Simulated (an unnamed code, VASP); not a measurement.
# AlCo: VASP beside the unnamed code, part 2 of 2

Wanted: the spread between two codes on one cell, functional and k mesh. The cell is taken from a series of runs on this material, whose earlier steps may have relaxed, scaled, displaced or heated it; both programs get it as it stands.

VASP 6.6.1 and the unnamed code.

So far: Starting point; VASP: zone-centre phonons, PBEsol.

**3. The unnamed code: zone-centre phonons, PBEsol**

Level of this step: the unnamed code beside VASP: Kohn-Sham DFT, plane waves, PBEsol (unnamed code).

The unnamed code runs on its PAW soft_1 files.

The same cell, functional, mesh and smearing now go to the unnamed code, which takes its cutoff from its data sets.

Contents of input.yaml:

```yaml
crystal:
  lattice:
    - [2.7943442188, 0.0285794688, 0.0285794688]
    - [0.0285794688, 2.7943442188, 0.0285794688]
    - [0.0285794688, 0.0285794688, 2.7943442188]
  atoms:
    - { symbol: Al, position: [0.0, 0.0, 0.0] }
    - { symbol: Co, position: [0.5, 0.5, 0.5] }
kpoints:
  mp_grid: { grid: [16, 16, 16] }
hamiltonian:
  xc: pbesol
  pseudopotentials: { kind: paw, paw: { folder: soft_1 }, xc_functional: pbe }
scf:
  occupations: { method: methfessel_paxton, width: 0.2 }
output:
  eigenvalues: true
phonons:
  method: dfpt
```

The run is started by

```console
> dft run input.yaml --threads 4 --pin off --max-ram 10240MiB --backend cpu --events-out ev --progress --plain --runs-dir out
```

Numbers of over 12 decimals in the logs are rounded to 6 here.

The log of the run:

```text
Engine: dft, aarch64-unknown-linux-gnu
Pseudopotentials: kind: paw
Pseudopotential: Al, paw, valence charge 3, recommended cutoff 420 eV (normal), soft_1/Al.paw
Pseudopotential: Co, paw, valence charge 17, recommended cutoff 420 eV (normal), soft_1/Co.paw
Functional definition: PBEsol
  exchange = pbesol_x
  correlation = pbesol_c
Crystal: 2 atoms, lattice volume = 21.812 Å³
Basis set: ecut = 420 eV, 443 PW (Γ), exchange–correlation on 40×40×40 points (8 copies of the dense FFT grid, shifted against one another)
Bands: 14, of which v1, the nominal top of the filled ones, is band 10 counted from 1 (9 counted from 0)
Symmetry: 12 space group operations
k-points: 1098 of 4096 (irreducible under 2 space group operations, time reversal used)
Non-local potential: Al, projectors of the file, l = 0: 2, l = 1: 2, l = 2: 1
Non-local potential: Co, projectors of the file, l = 0: 3, l = 1: 2, l = 2: 3, l = 3: 1
PAW form: soft (Blöchl's): semilocal exchange-correlation on the pseudo side does not see the compensation charge
PAW frozen core: Al, regenerated for the run's functional, and the local potential with it (the file was generated under x = pbe(κ = 0.804, μ = 0.219515), c = pbe(β = 0.066725))
PAW frozen core: Co, regenerated for the run's functional, and the local potential with it (the file was generated under x = pbe(κ = 0.804, μ = 0.219515), c = pbe(β = 0.066725))
PAW one-centre angular grid: Al, 110 points (default); XC on 64 Gauss nodes
PAW one-centre angular grid: Co, 590 points (default); XC on 64 Gauss nodes
Initial density: superposition of atomic densities (chi_scale 0.1, normalization cell, long waves kept (reshape's long-wave potential 0.00 eV rms))
Initial wavefunctions: pseudopotential atomic-orbital guess
Functional: x = pbesol(κ = 0.804, μ = 0.123457), c = pbesol(β = 0.046)
SCF iter   1: F=—  HF=-5618.953294 eV  |F-HF|=—  |Δ(HF+E_count)|=         —  Δρ=6.58e-2  dr2=7.96e-1  ethr=3.10e-3  ⟨swp⟩=4.1  Hψ=69859  notcnv=0
preconditioner: auto → none  [metal: Δε(μ)=0.007 eV  Ē_g=8.905 eV  σ=0.200 eV  W_gap=0.03  n_scr=6 (ndim 8)  ℏωp=27.5 eV  f_vac=0.000  D(μ)=0.84/eV (n_scr^D=6)  sad-step TF]
SCF iter   2: F=—  HF=-5618.939649 eV  |F-HF|=—  |Δ(HF+E_count)|=   1.36e-2  S|Δr|=    0.00e0  Δρ=7.32e-2  dr2=1.02e0  ethr=3.10e-3  ⟨swp⟩=1.0  Hψ=24156  notcnv=0
SCF iter   3: F=—  HF=-5618.758707 eV  |F-HF|=—  |Δ(HF+E_count)|=   1.81e-1  S|Δr|=    0.00e0  Δρ=1.37e-2  dr2=3.30e-2  ethr=3.10e-3  ⟨swp⟩=2.1  Hψ=20154  notcnv=0
SCF iter   4: F=—  HF=-5618.751909 eV  |F-HF|=—  |Δ(HF+E_count)|=   6.80e-3  S|Δr|=    0.00e0  Δρ=1.98e-3  dr2=5.60e-4  ethr=1.65e-4  ⟨swp⟩=1.1  Hψ=23526  notcnv=0  defer=14
SCF iter   5: F=—  HF=-5618.751813 eV  |F-HF|=—  |Δ(HF+E_count)|=   9.65e-5  S|Δr|=    0.00e0  Δρ=2.64e-4  dr2=7.96e-6  ethr=2.80e-6  ⟨swp⟩=2.2  Hψ=21011  notcnv=0  defer=14
SCF iter   6: F=—  HF=-5618.751806 eV  |F-HF|=—  |Δ(HF+E_count)|=   6.81e-6  S|Δr|=    0.00e0  Δρ=3.01e-5  dr2=1.26e-7  ethr=3.98e-8  ⟨swp⟩=2.8  Hψ=26030  notcnv=0  defer=14
SCF iter   7: F=—  HF=-5618.751806 eV  |F-HF|=—  |Δ(HF+E_count)|=   2.41e-7  S|Δr|=    0.00e0  Δρ=2.52e-6  dr2=4.29e-10  ethr=6.30e-10  ⟨swp⟩=2.3  Hψ=22176  notcnv=0  defer=14
SCF iter   8: F=—  HF=-5618.751806 eV  |F-HF|=—  |Δ(HF+E_count)|=  3.19e-10  S|Δr|=    0.00e0  Δρ=4.02e-7  dr2=9.95e-12  ethr=1.00e-12  ⟨swp⟩=4.1  Hψ=76912  notcnv=0
SCF iter   9: F=-5618.751806 eV  HF=-5618.751806 eV  |F-HF|=0.00e0  |Δ(HF+E_count)|=  1.00e-11  S|Δr|=    0.00e0  Δρ=3.69e-8  dr2=8.28e-14  ethr=1.00e-12  ⟨swp⟩=4.5  Hψ=55464  notcnv=0
SCF 1 converged in 9 iterations: F = -5618.751806 eV  dr2 = 8.28e-14
  greatest PAW one-centre occupation: 1.001 electrons in one spin orbital (limit 2), on the Co atom at site 1 (counted from 0), in its partial waves of l = 1
DFPT response loops at Γ: preconditioner auto → Kerker (q_TF=auto, 2.689 Å⁻¹) (partly filled bands, converged f_vac=0.000); β = 1.00, the filter's whole step (`scf.mixing.beta` (0.50) is not read by the response loops under this deck's `scf.mixing.preconditioner`; to damp them name `kerker` or `kerker_dos`, under which they read `scf.mixing.beta`, and type it under 1.00, their step now; both keys bind the ground state too); Broyden in place of MSR1
SCF converged after 9 iterations
Stability not checked: this state was not tested for a lower state beside it, because cold or Methfessel-Paxton smearing, or corrected tetrahedra, fill the levels in a way that the test cannot read (fill_not_monotonic; see scf.lower_state_search)
Free energy (F): -5618.751806 eV
Harris-Foulkes:  -5618.751806 eV  (|F-HF|=0.00e0)
Internal energy: -5618.753985 eV  (E = F + TS)
E sigma→0 (E₀):  -5618.752350 eV
Entropy (-TS):   0.002179 eV (1.090 meV/atom)
Fermi energy:    15.403682 eV
Step filling:    the computed levels leave a gap of 0.0201 eV = 0.1 smearing widths at the electron count; against every level under it full and every level over it empty, smearing changes F+E_penalty+E_count by +0.782 meV and its σ→0 estimate by +0.237 meV
--- Per-component energies (eV) ---
  E_band       = -267.231879
  E_kinetic    = 324.478070
  E_local      = -3419.259355  (includes V_loc(G=0)·N_el)
  E_nonlocal   = 450.571749
  E_hartree    = 1547.918085
  E_xc         = -132.339296
  E_vxc        = -151.996099  (∫ρ·V_xc dr)
  E_paw        = -2000.811666  (= ΣΔE_a)
  E_vpaw       = -566.862400  (= ΣTr[D̂ρ^β])
  E_aug_tail   = -0.000019  (compensation charges beyond the density's cutoff)
  E_ewald      = -2389.519112
  E_core_change = 0.207559  (= ΣΔE_core)
  E_smearing   = 0.002179  (= −TS)
  E_closure    = -0.000000  (closes the sum)
  Σ components = -5618.751806   (vs F -5618.751806, Δ=0.00e0)
--- Band table (eV; the first three rows and the last of 1098) ---
  k-point 0: bands = [... 6 lower, 12.1134, 14.4663, 14.4663, 14.5599, 21.5875, 21.5875, 21.7527, 24.3645]
  k-point 1: bands = [... 6 lower, 12.1359, 14.4215, 14.4492, 14.5386, 20.8621, 21.6965, 21.8095, 24.3494]
  k-point 2: bands = [... 6 lower, 12.2008, 14.2986, 14.3556, 14.5274, 19.4993, 22.0124, 22.1154, 24.3052]
  k-point 1097: bands = [... 6 lower, 11.2000, 15.1616, 15.1616, 17.3679, 17.8885, 17.8885, 20.1357, 20.8261]
--- Phonons (Γ-DFPT): 2 representative perturbations + reference, on 1098 of 4096 k-points (Σ response iterations 6) ---
  k mesh reduced under 2 symmetry operations, with k and −k counted as one. Each operation leaves every solved perturbation unchanged. A smaller set is not used because it would not reduce the number of displacements times k-points to solve
  ASR residual: 2.403e-5 → 0.000e0 eV/Å²; symmetrization residual: 9.726e-7 eV/Å²
  ASR residual per site (eV/Å²): 9.90e-6 2.40e-5
  Γ frequencies (cm⁻¹): 0.00 0.00 0.00 329.19 373.01 373.01
  non-analytic LO–TO correction: not included (Born effective charges unavailable; polar crystals: no LO–TO splitting at Γ)
```

It took 18 s on 4 threads of Arm Neoverse V2, shared host; peak memory 1.2 GiB.

The column dr2 measures how far the density is from self-consistency, as an energy; F and HF (Harris–Foulkes) agree once it is small.

**4. Side by side**

Known differences besides the potentials themselves: the data sets hold 20 valence electrons in the unnamed code (on its PAW soft_1 files) and 12 in VASP; the cutoff is 420 eV in the unnamed code and 600 eV in VASP; the unnamed code makes its cores anew for this functional, VASP keeps those of its PBE data sets. Total energies have different zeros and are not compared.

Compared:

```csv
quantity,unnamed code,VASP,difference
optical mode 1 (cm⁻¹),329.2,330.4,-0.36 %
optical mode 2 to 3 (cm⁻¹),373.0,374.4,-0.38 %
```

Modes are paired by rising frequency, not by their patterns, so a pair may set unlike modes beside each other; they are those without the splitting of longitudinal modes.

**5. Outcome**

```
r.m.s. difference of the optical zone-centre modes, each program's sorted by frequency (zone-centre phonons, PBEsol) : 1.3 cm⁻¹
```

**Reading.** The r.m.s. difference of the optical zone-centre modes, each program's sorted by frequency is 1.3 cm⁻¹ (zone-centre phonons, PBEsol). The data sets hold unlike numbers of valence electrons (20 in the unnamed code and 12 in VASP), so part of the differences may come from the potentials. Such differences can come from data sets, numerical settings and the points named under the comparisons, not from the functional's error against experiment.

[Lines on the potential files, build, host, timing and source positions are cut from VASP's logs without a mark.]

[Logs are printed without paths, hosts, clocks, repeated set-up lines and the standing remarks that a program may print on its own settings, such as how far it seeks lower states.]

[Hosts, paths, dates, database ids (printed as entryN), source tags and the programs' standing remarks are cut or masked in the printed files.]

[VASP runs that did not converge can be left out without a line of their own.]
